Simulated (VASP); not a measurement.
# CsRb (Cmmm) in VASP: notebook, part 3 of 3

VASP 6.6.1. Earlier steps stand in the parts before.

**5. Single point, PBEsol (strain along c alone, the other axes held: +2.0 %)**

Contents of INCAR:

```
SYSTEM = CsRb
  PREC = Accurate
  ENCUT = 520
  EDIFF = 1E-7
  ISMEAR = 0
  SIGMA = 0.1
  LREAL = .False.
  LASPH = .True.
  NELM = 80
  ALGO = Fast
  ISIF = 2
  LWAVE = .False.
  LCHARG = .False.
  GGA = PS
  NBANDS = 26
```

Contents of KPOINTS:

```
regular mesh
0
Gamma
  8 6 6
  0 0 0
```

Contents of POSCAR:

```
CsRb
1.0
    5.8356346454      0.0000000000      0.0000000000
    0.0000000000      8.2166085644      0.0000000000
    0.0000000000      0.0000000000      8.2535836333
Cs Rb
2 2
Direct
    0.0000000000      0.0000000000      0.0000000000
    0.5000000000      0.5000000000      0.0000000000
    0.5000000000      0.0000000000      0.5000000000
    0.0000000000      0.5000000000      0.5000000000
```

Potentials or basis: VASP PAW PBE potentials, release 64 (Cs_sv, Rb_sv).

Run with:

```
cat potpaw_PBE.64/Cs_sv/POTCAR potpaw_PBE.64/Rb_sv/POTCAR > POTCAR
mpirun -np 1 vasp_std > vasp.out
```

OUTCAR:

```text
SYSTEM = CsRb
   PREC = Accurate
   ENCUT = 520
   EDIFF = 1E-7
   ISMEAR = 0
   LREAL = .False.
   LASPH = .True.
   NELM = 80
   ISIF = 2
   GGA = PS

 ion  position               nearest neighbor table
   1  0.000  0.000  0.000-
   2  0.500  0.500  0.000-
   3  0.500  0.000  0.500-   4 5.04   4 5.04   4 5.04   4 5.04
   4  0.000  0.500  0.500-   3 5.04   3 5.04   3 5.04   3 5.04

  LATTYP: Found a simple orthorhombic cell.
 ALAT       =     5.8356346454
 B/A-ratio  =     1.4080059948
[... 916 lines left out ...]
  Direction    XX          YY          ZZ          XY          YZ          ZX
  --------------------------------------------------------------------------------------
  -------------------------------------------------------------------------------------
  Total       -0.1786742     -0.0982095     -0.1805839      0.0000000      0.0000000      0.0000000
  in kB       -0.7233512     -0.3975951     -0.7310824      0.0000000      0.0000000      0.0000000
  external PRESSURE =      -0.6173429 kB  Pullay stress =       0.0000000 kB

 VOLUME and BASIS-vectors are now :
 -----------------------------------------------------------------------------
  energy-cutoff  :      520.00
  volume of cell :      395.75
      direct lattice vectors                 reciprocal lattice vectors
     5.835634645  0.000000000  0.000000000     0.171360968  0.000000000  0.000000000
     0.000000000  8.216608564  0.000000000     0.000000000  0.121704715  0.000000000
     0.000000000  0.000000000  8.253583633     0.000000000  0.000000000  0.121159492

 POSITION                                       TOTAL-FORCE (eV/Angst)
 -----------------------------------------------------------------------------------
      0.00000      0.00000      0.00000         0.000000      0.000000      0.000000
      2.91782      4.10830      0.00000         0.000000     -0.000000      0.000000
      2.91782      0.00000      4.12679         0.000000      0.000000     -0.000000
      0.00000      4.10830      4.12679         0.000000      0.000000     -0.000000
 -----------------------------------------------------------------------------------
    total drift:                                0.000000      0.000000     -0.000000

  FREE ENERGIE OF THE ION-ELECTRON SYSTEM (eV)
  ---------------------------------------------------
  free  energy   TOTEN  =        -3.9308765615 eV

  energy  without entropy=       -3.9084656790  energy(sigma->0) =       -3.91967112
```

Wall time 14 min (1 thread of AMD EPYC 7R13 (Zen 3), shared host); peak memory 0.91 GiB.

What came out:

```
Free energy            : -3.9309 eV
Pressure               : -0.1 GPa
Band gap on the k mesh : zero (bands 18 and 19 overlap by 0.88 eV)
```

Caveat: the cell differs from its parent crystal (strain along c alone, the other axes held: +2.0 %); the PAW data sets were made with another functional, which shifts forces and pressure a little; spin-orbit coupling is left out, which moves the levels of the heavy elements.

**6. Single point, PBEsol**

This run uses another cell than the first one, of 97.00 Å³/atom.

Contents of INCAR:

```
SYSTEM = CsRb
PREC = Accurate
ENCUT = 520
EDIFF = 1E-6
ISMEAR = 0
SIGMA = 0.1
LREAL = .FALSE.
LASPH = .TRUE.
NELM = 60
ALGO = Fast
ISIF = 2
LWAVE = .FALSE.
LCHARG = .FALSE.
GGA = PS
NBANDS = 26
```

Contents of KPOINTS:

```
Automatic mesh
0
G
  8 6 6
  0 0 0
```

Contents of POSCAR:

```
CsRb
1.0
    5.8356345652      0.0000000000      0.0000000000
    0.0000000000      8.2166087092      0.0000000000
    0.0000000000      0.0000000000      8.0917485120
Cs Rb
2 2
Direct
    0.0000000000      0.0000000000      0.0000000000
    0.5000000000      0.5000000000      0.0000000000
    0.5000000000      0.0000000000      0.5000000000
    0.0000000000      0.5000000000      0.5000000000
```

Potentials or basis: VASP PAW PBE potentials, release 64 (Cs_sv, Rb_sv).

Run with:

```
cat potpaw_PBE.64/Cs_sv/POTCAR potpaw_PBE.64/Rb_sv/POTCAR > POTCAR
mpirun -np 1 vasp_std > vasp.out
```

OUTCAR:

```text
SYSTEM = CsRb
   PREC = Accurate
   ENCUT = 520
   EDIFF = 1E-6
   ISMEAR = 0
   LREAL = .FALSE.
   LASPH = .TRUE.
   NELM = 60
   ISIF = 2
   GGA = PS

 ion  position               nearest neighbor table
   1  0.000  0.000  0.000-
   2  0.500  0.500  0.000-
   3  0.500  0.000  0.500-   4 5.04   4 5.04   4 5.04   4 5.04
   4  0.000  0.500  0.500-   3 5.04   3 5.04   3 5.04   3 5.04

  LATTYP: Found a simple orthorhombic cell.
 ALAT       =     5.8356345652
 B/A-ratio  =     1.3866098745
[... 916 lines left out ...]
  Direction    XX          YY          ZZ          XY          YZ          ZX
  --------------------------------------------------------------------------------------
  -------------------------------------------------------------------------------------
  Total       -0.0693784     -0.0647435      0.0137550      0.0000000      0.0000000      0.0000000
  in kB       -0.2864917     -0.2673523      0.0567999      0.0000000      0.0000000      0.0000000
  external PRESSURE =      -0.1656814 kB  Pullay stress =       0.0000000 kB

 VOLUME and BASIS-vectors are now :
 -----------------------------------------------------------------------------
  energy-cutoff  :      520.00
  volume of cell :      387.99
      direct lattice vectors                 reciprocal lattice vectors
     5.835634565  0.000000000  0.000000000     0.171360970  0.000000000  0.000000000
     0.000000000  8.216608709  0.000000000     0.000000000  0.121704712  0.000000000
     0.000000000  0.000000000  8.091748512     0.000000000  0.000000000  0.123582684

 POSITION                                       TOTAL-FORCE (eV/Angst)
 -----------------------------------------------------------------------------------
      0.00000      0.00000      0.00000        -0.000000      0.000000      0.000000
      2.91782      4.10830      0.00000        -0.000000      0.000000      0.000000
      2.91782      0.00000      4.04587        -0.000000      0.000000     -0.000000
      0.00000      4.10830      4.04587         0.000000     -0.000000      0.000000
 -----------------------------------------------------------------------------------
    total drift:                                0.000000      0.000000     -0.000000

  FREE ENERGIE OF THE ION-ELECTRON SYSTEM (eV)
  ---------------------------------------------------
  free  energy   TOTEN  =        -3.9322491842 eV

  energy  without entropy=       -3.9092643936  energy(sigma->0) =       -3.92075679
```

OSZICAR:

```text
N       E                     dE             d eps       ncg     rms          rms(c)
DAV:   1     0.271956121619E+03    0.27196E+03   -0.12898E+04  4160   0.105E+03
DAV:   2     0.337568461935E+02   -0.23820E+03   -0.23332E+03  5792   0.205E+02
DAV:   3    -0.292439858448E+01   -0.36681E+02   -0.36495E+02  6442   0.758E+01
DAV:   4    -0.389912297768E+01   -0.97472E+00   -0.97292E+00  5214   0.145E+01
DAV:   5    -0.393466744253E+01   -0.35544E-01   -0.35539E-01  6590   0.207E+00    0.146E+00
RMM:   6    -0.393180356392E+01    0.28639E-02   -0.84725E-03  5274   0.439E-01    0.892E-01
RMM:   7    -0.393180911601E+01   -0.55521E-05   -0.18766E-02  5493   0.544E-01    0.915E-02
RMM:   8    -0.393220671494E+01   -0.39760E-03   -0.14782E-03  5879   0.153E-01    0.194E-02
RMM:   9    -0.393223508952E+01   -0.28375E-04   -0.38778E-04  6151   0.590E-02    0.113E-02
RMM:  10    -0.393224350082E+01   -0.84113E-05   -0.85137E-05  6566   0.291E-02    0.696E-03
RMM:  11    -0.393224665587E+01   -0.31551E-05   -0.31473E-05  6127   0.167E-02    0.441E-03
RMM:  12    -0.393224826559E+01   -0.16097E-05   -0.17619E-05  5318   0.981E-03    0.178E-03
RMM:  13    -0.393224918424E+01   -0.91865E-06   -0.81181E-06  4909   0.712E-03
   1 F= -.39322492E+01 E0= -.39207568E+01  d E =-.229848E-01
```

Run time: 8.2 min. Hardware: 1 thread of Intel Xeon Platinum 8559C (Emerald Rapids), shared host; peak memory 0.9 GiB.

Results:

```yaml
Free_energy: -3.9322 eV
Pressure: 0.0 GPa
Band_gap_on_the_k_mesh: zero (bands 18 and 19 overlap by 0.85 eV)
```

Levels at points of the mesh, in eV from the Fermi level:
```tsv
k point	band 15	band 16	band 17	band 18	band 19	band 20	band 21	band 22
(0.00, 0.00, 0.00)	-10.54	-10.51	-1.89	0.04	0.12	0.86	0.86	0.88
(0.50, 0.00, 0.00)	-10.58	-10.58	-0.55	-0.55	1.11	1.11	1.11	1.11
(0.00, 0.50, 0.00)	-10.58	-10.58	-1.18	-1.18	0.74	0.74	0.88	0.88
(0.50, 0.50, 0.00)	-10.53	-10.53	-0.08	-0.08	0.05	0.05	1.04	1.04
(0.00, 0.00, 0.50)	-10.54	-10.51	-1.16	-1.15	0.49	0.59	0.98	1.15
(0.50, 0.00, 0.50)	-10.58	-10.58	-0.11	-0.11	0.12	0.12	1.29	1.29
(0.00, 0.50, 0.50)	-10.58	-10.58	-0.59	-0.59	-0.46	-0.46	1.68	1.68
(0.50, 0.50, 0.50)	-10.53	-10.53	-0.03	-0.03	0.19	0.19	0.80	0.80
```

Caveat: the PAW data sets were made with another functional, which shifts forces and pressure a little; spin-orbit coupling is left out, which moves the levels of the heavy elements.

**7. The runs side by side**

```tsv
cell	further INCAR settings	gap on the mesh (eV)	pressure (GPa)
a = 5.836, b = 8.217, c = 8.011 Å, 4 atoms	ALGO = Fast; EDIFF = 1e-06; NBANDS = 26	none	0.0
a = 5.836, b = 8.217, c = 8.092 Å, 4 atoms	ALGO = Fast; EDIFF = 1e-06; NBANDS = 26	none	0.0
a = 5.836, b = 8.217, c = 8.173 Å, 4 atoms	ALGO = Fast; EDIFF = 1e-06; NBANDS = 26	none	0.0
a = 5.836, b = 8.217, c = 8.254 Å, 4 atoms	ALGO = Fast; EDIFF = 1e-07; NBANDS = 26	none	-0.1
```

Alike in all rows: task single point; level PBEsol; potentials or basis VASP PAW PBE potentials, release 64 (Cs_sv, Rb_sv); no spin polarisation; k mesh 8 × 6 × 6; cutoff (eV) 520; smearing gaussian 0.1 eV.

Caveats: the PAW data sets were made with another functional, which shifts forces and pressure a little; spin-orbit coupling is left out, which moves the levels of the heavy elements.

Absolute energies hang on the potentials; compare differences alone.
